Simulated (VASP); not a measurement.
# Te2Au (P-3m1) in VASP: further runs, part 2 of 2

VASP 6.6.1. Earlier steps stand in the parts before.

### Step 3. Single point, r2SCAN

This run uses another cell than the first one, of 26.22 Å³/atom.

POSCAR reads:

```
Te2Au
1.0
    4.1886601723      0.0000000000      0.0000000000
   -2.0943300861      3.6274861170      0.0000000000
    0.0000000000      0.0000000000      5.1762510258
Te Au
2 1
Direct
    0.6666666667      0.3333333333      0.2881403787
    0.3333333333      0.6666666667      0.7118596213
    0.0000000000      0.0000000000      0.0000000000
```

INCAR.step1 reads:

```
PREC = Accurate ; ENCUT = 520
ISMEAR = 0 ; SIGMA = 0.1
LREAL = False ; LASPH = True
NELM = 60 ; NBANDS = 18
GGA = PE ; ALGO = Normal
EDIFF = 1E-4 ; LWAVE = True
LCHARG = False
```

INCAR.step2 reads:

```
PREC = Accurate ; ENCUT = 520
EDIFF = 1E-6 ; ISMEAR = 0
SIGMA = 0.1 ; LREAL = False
LASPH = True ; NELM = 60
ALGO = Normal ; ISIF = 2
LWAVE = False ; LCHARG = False
METAGGA = R2SCAN ; LMIXTAU = True
NBANDS = 18 ; ISTART = 1
```

KPOINTS reads:

```
Automatic mesh
0
Gamma
  12 12 8
```

Potentials or basis: VASP PAW PBE potentials, release 64 (Te, Au).

The run is started by

```console
$ cat potpaw_PBE.64/Te/POTCAR potpaw_PBE.64/Au/POTCAR > POTCAR
$ cp INCAR.step1 INCAR
$ mpirun -np 1 vasp_std > vasp.out
$ cp INCAR.step2 INCAR
$ mpirun -np 1 vasp_std > vasp.out
```

OUTCAR:

```text
PREC = Accurate
   ENCUT = 520
   EDIFF = 1E-6
   ISMEAR = 0
   LREAL = False
   LASPH = True
   NELM = 60
   ISIF = 2
   METAGGA = R2SCAN
   ISTART = 1

 ion  position               nearest neighbor table
   1  0.667  0.333  0.288-   3 2.84   3 2.84   3 2.84   2 3.26   2 3.26   2 3.26
   2  0.333  0.667  0.712-   3 2.84   3 2.84   3 2.84   1 3.26   1 3.26   1 3.26
   3  0.000  0.000  0.000-   1 2.84   2 2.84   2 2.84   1 2.84   1 2.84   2 2.84

  LATTYP: Found a hexagonal cell.
 ALAT       =     4.1886601723
 C/A-ratio  =     1.2357772684

  Lattice vectors:

 A1 = (   4.1886601723,   0.0000000000,   0.0000000000)
 A2 = (  -2.0943300861,   3.6274861170,   0.0000000000)
 A3 = (   0.0000000000,   0.0000000000,   5.1762510258)

Analysis of symmetry for initial positions (statically):
=====================================================================
 Subroutine PRICEL returns:
 Original cell was already a primitive cell.

 Routine SETGRP: Setting up the symmetry group for a
 hexagonal supercell.

[... 165 lines left out ...]

  energy without entropy =     -101.60266013  energy(sigma->0) =     -101.60617394

 E-fermi :   7.4462     XC(G=0): -10.8413

 val. band max:        7.4212712727   @ k =   0.0833   0.0000   0.2500
 cond. band min:       7.4488229854   @ k =   0.0833   0.0833   0.0000
 fundamental gap:      0.0275517126
 Fermi energy:         7.4461750973

 k-point     1 :       0.0000    0.0000    0.0000
  band No.  band energies     occupation
      1      -6.4867      2.00000
      2      -2.9700      2.00000
      3       0.8462      2.00000
      4       1.5128      2.00000
      5       1.5128      2.00000
      6       2.7097      2.00000
[... 481 lines left out ...]
      5       1.9014      2.00000
      6       2.6322      2.00000
[... 10 lines left out ...]
     17      13.7446      0.00000
     18      14.0502      0.00000

 [... further k-points ...]

------------------------ aborting loop because EDIFF is reached ----------------------------------------

  FORCE on cell =-STRESS in cart. coord.  units (eV):
  Direction    XX          YY          ZZ          XY          YZ          ZX
  --------------------------------------------------------------------------------------
  -------------------------------------------------------------------------------------
  Total       -0.0506256     -0.0506256     -0.0415930     -0.0000000      0.0000000     -0.0000000
  in kB       -1.0312995     -1.0312995     -0.8472944     -0.0000000      0.0000000     -0.0000000
  external PRESSURE =      -0.9699645 kB  Pullay stress =       0.0000000 kB

 VOLUME and BASIS-vectors are now :
 -----------------------------------------------------------------------------
  energy-cutoff  :      520.00
  volume of cell :       78.65
      direct lattice vectors                 reciprocal lattice vectors
     4.188660172  0.000000000  0.000000000     0.238739826  0.137836503  0.000000000
    -2.094330086  3.627486117  0.000000000     0.000000000  0.275673005  0.000000000
     0.000000000  0.000000000  5.176251026     0.000000000  0.000000000  0.193190012

 POSITION                                       TOTAL-FORCE (eV/Angst)
 -----------------------------------------------------------------------------------
      2.09433      1.20916      1.49149        -0.000000     -0.000000      0.001681
     -0.00000      2.41832      3.68476         0.000000      0.000000     -0.001681
      0.00000      0.00000      0.00000        -0.000000      0.000000     -0.000000
 -----------------------------------------------------------------------------------
    total drift:                               -0.000000     -0.000000      0.000000

  FREE ENERGIE OF THE ION-ELECTRON SYSTEM (eV)
  ---------------------------------------------------
  free  energy   TOTEN  =      -101.6096877565 eV

  energy  without entropy=     -101.6026601285  energy(sigma->0) =     -101.60617394
```

OUTCAR.step1:

```text
PREC = Accurate
   ENCUT = 520
   ISMEAR = 0
   LREAL = False
   LASPH = True
[... 729 lines left out ...]
      2.09433      1.20916      1.49149        -0.000000      0.000000      0.075285
     -0.00000      2.41832      3.68476        -0.000000      0.000000     -0.075285
      0.00000      0.00000      0.00000         0.000000      0.000000     -0.000000
 -----------------------------------------------------------------------------------
    total drift:                               -0.000000     -0.000000      0.000000

  FREE ENERGIE OF THE ION-ELECTRON SYSTEM (eV)
  ---------------------------------------------------
  free  energy   TOTEN  =        -9.7291570438 eV

  energy  without entropy=       -9.7211513331  energy(sigma->0) =       -9.72515419
```

OSZICAR.step1:

```text
N       E                     dE             d eps       ncg     rms          rms(c)
DAV:   1     0.111534194661E+03    0.11153E+03   -0.95933E+03  4740   0.106E+03
DAV:   2    -0.543873486540E+01   -0.11697E+03   -0.11369E+03  5676   0.201E+02
DAV:   3    -0.102513482275E+02   -0.48126E+01   -0.47637E+01  5572   0.401E+01
DAV:   4    -0.103184379302E+02   -0.67090E-01   -0.66992E-01  5866   0.513E+00
DAV:   5    -0.103197491169E+02   -0.13112E-02   -0.13112E-02  5626   0.664E-01    0.129E+01
DAV:   6    -0.979137909362E+01    0.52837E+00   -0.36557E+00  4904   0.181E+01    0.961E+00
DAV:   7    -0.973494994152E+01    0.56429E-01   -0.32006E-01  4834   0.567E+00    0.440E+00
DAV:   8    -0.973100643936E+01    0.39435E-02   -0.36847E-02  5132   0.114E+00    0.102E+00
DAV:   9    -0.972914615239E+01    0.18603E-02   -0.75981E-03  5270   0.863E-01    0.376E-01
DAV:  10    -0.972915704382E+01   -0.10891E-04   -0.66658E-04  5346   0.158E-01
   1 F= -.97291570E+01 E0= -.97251542E+01  d E =-.800571E-02
```

It took 10 min on 1 thread of Intel Xeon 8259CL, shared host; peak memory 0.34 GiB.

Results:

| Item | Value |
| --- | --- |
| Free energy | -101.6097 eV |
| Pressure | -0.1 GPa |
| Band gap on the k mesh | zero (an odd number of electrons rules out a gap without spin polarisation) |

Caveat: the PAW data sets were made with another functional, which shifts forces and pressure a little; spin-orbit coupling is left out, which moves the levels of the heavy elements; an odd number of electrons without spin polarisation forces a metal; a magnetic or distorted state may lie lower.

### Step 4. Single point, r2SCAN

This run uses another cell than the first one, of 26.22 Å³/atom.

POSCAR is that of step 3.

INCAR.step1 reads:

```
SYSTEM = Te2Au
PREC = Accurate
ENCUT = 520
ISMEAR = 0
SIGMA = 0.1
LREAL = .FALSE.
LASPH = .TRUE.
NELM = 100
NBANDS = 18
GGA = PE
ALGO = Normal
EDIFF = 1E-4
LWAVE = .TRUE.
LCHARG = .FALSE.
```

INCAR.step2 reads:

```
SYSTEM = Te2Au
PREC = Accurate
ENCUT = 520
EDIFF = 1E-6
ISMEAR = 0
SIGMA = 0.1
LREAL = .FALSE.
LASPH = .TRUE.
NELM = 100
ALGO = Normal
ISIF = 2
LWAVE = .FALSE.
LCHARG = .FALSE.
METAGGA = R2SCAN
LMIXTAU = .TRUE.
NBANDS = 18
ISTART = 1
```

KPOINTS reads:

```
regular mesh
0
G
  12 12 8
  0 0 0
```

Potentials or basis: VASP PAW PBE potentials, release 64 (Te, Au).

The run is started by

```console
$ cat potpaw_PBE.64/Te/POTCAR potpaw_PBE.64/Au/POTCAR > POTCAR
$ cp INCAR.step1 INCAR
$ mpirun -np 1 vasp_std > vasp.out
$ cp INCAR.step2 INCAR
$ mpirun -np 1 vasp_std > vasp.out
```

OUTCAR:

```text
SYSTEM = Te2Au
   PREC = Accurate
   ENCUT = 520
   EDIFF = 1E-6
   ISMEAR = 0
   LREAL = .FALSE.
   LASPH = .TRUE.
   NELM = 100
   ISIF = 2
   METAGGA = R2SCAN
   ISTART = 1

 ion  position               nearest neighbor table
   1  0.667  0.333  0.288-   3 2.84   3 2.84   3 2.84   2 3.26   2 3.26   2 3.26
   2  0.333  0.667  0.712-   3 2.84   3 2.84   3 2.84   1 3.26   1 3.26   1 3.26
   3  0.000  0.000  0.000-   1 2.84   2 2.84   2 2.84   1 2.84   1 2.84   2 2.84

  LATTYP: Found a hexagonal cell.
 ALAT       =     4.1886601723
 C/A-ratio  =     1.2357772684
[... 697 lines left out ...]

  FORCE on cell =-STRESS in cart. coord.  units (eV):
  Direction    XX          YY          ZZ          XY          YZ          ZX
  --------------------------------------------------------------------------------------
  -------------------------------------------------------------------------------------
  Total       -0.0506256     -0.0506256     -0.0415930     -0.0000000      0.0000000     -0.0000000
  in kB       -1.0312995     -1.0312995     -0.8472944     -0.0000000      0.0000000     -0.0000000
  external PRESSURE =      -0.9699645 kB  Pullay stress =       0.0000000 kB

 VOLUME and BASIS-vectors are now :
 -----------------------------------------------------------------------------
  energy-cutoff  :      520.00
  volume of cell :       78.65
      direct lattice vectors                 reciprocal lattice vectors
     4.188660172  0.000000000  0.000000000     0.238739826  0.137836503  0.000000000
    -2.094330086  3.627486117  0.000000000     0.000000000  0.275673005  0.000000000
     0.000000000  0.000000000  5.176251026     0.000000000  0.000000000  0.193190012

 POSITION                                       TOTAL-FORCE (eV/Angst)
 -----------------------------------------------------------------------------------
      2.09433      1.20916      1.49149        -0.000000     -0.000000      0.001681
     -0.00000      2.41832      3.68476         0.000000      0.000000     -0.001681
      0.00000      0.00000      0.00000        -0.000000      0.000000     -0.000000
 -----------------------------------------------------------------------------------
    total drift:                               -0.000000     -0.000000      0.000000

  FREE ENERGIE OF THE ION-ELECTRON SYSTEM (eV)
  ---------------------------------------------------
  free  energy   TOTEN  =      -101.6096877565 eV

  energy  without entropy=     -101.6026601285  energy(sigma->0) =     -101.60617394
```

OUTCAR.step1:

```text
SYSTEM = Te2Au
   PREC = Accurate
   ENCUT = 520
   ISMEAR = 0
   LREAL = .FALSE.
   LASPH = .TRUE.
[... 729 lines left out ...]
      2.09433      1.20916      1.49149        -0.000000      0.000000      0.075285
     -0.00000      2.41832      3.68476        -0.000000      0.000000     -0.075285
      0.00000      0.00000      0.00000         0.000000      0.000000     -0.000000
 -----------------------------------------------------------------------------------
    total drift:                               -0.000000     -0.000000      0.000000

  FREE ENERGIE OF THE ION-ELECTRON SYSTEM (eV)
  ---------------------------------------------------
  free  energy   TOTEN  =        -9.7291570438 eV

  energy  without entropy=       -9.7211513331  energy(sigma->0) =       -9.72515419
```

OSZICAR.step1:

```text
N       E                     dE             d eps       ncg     rms          rms(c)
DAV:   1     0.111534194661E+03    0.11153E+03   -0.95933E+03  4740   0.106E+03
DAV:   2    -0.543873486540E+01   -0.11697E+03   -0.11369E+03  5676   0.201E+02
DAV:   3    -0.102513482275E+02   -0.48126E+01   -0.47637E+01  5572   0.401E+01
DAV:   4    -0.103184379302E+02   -0.67090E-01   -0.66992E-01  5866   0.513E+00
DAV:   5    -0.103197491169E+02   -0.13112E-02   -0.13112E-02  5626   0.664E-01    0.129E+01
DAV:   6    -0.979137909362E+01    0.52837E+00   -0.36557E+00  4904   0.181E+01    0.961E+00
DAV:   7    -0.973494994152E+01    0.56429E-01   -0.32006E-01  4834   0.567E+00    0.440E+00
DAV:   8    -0.973100643936E+01    0.39435E-02   -0.36847E-02  5132   0.114E+00    0.102E+00
DAV:   9    -0.972914615239E+01    0.18603E-02   -0.75981E-03  5270   0.863E-01    0.376E-01
DAV:  10    -0.972915704382E+01   -0.10891E-04   -0.66658E-04  5346   0.158E-01
   1 F= -.97291570E+01 E0= -.97251542E+01  d E =-.800571E-02
```

It took 13 min on 1 thread of Intel Xeon 8259CL, shared host; peak memory 0.34 GiB.

Results:

| Quantity | Value |
| --- | --- |
| Free energy | -101.6097 eV |
| Pressure | -0.1 GPa |
| Band gap on the k mesh | zero (an odd number of electrons rules out a gap without spin polarisation) |

Caveat: the PAW data sets were made with another functional, which shifts forces and pressure a little; spin-orbit coupling is left out, which moves the levels of the heavy elements; an odd number of electrons without spin polarisation forces a metal; a magnetic or distorted state may lie lower.

The gap in the log of VASP goes by the Fermi energy; the results here count the filled bands.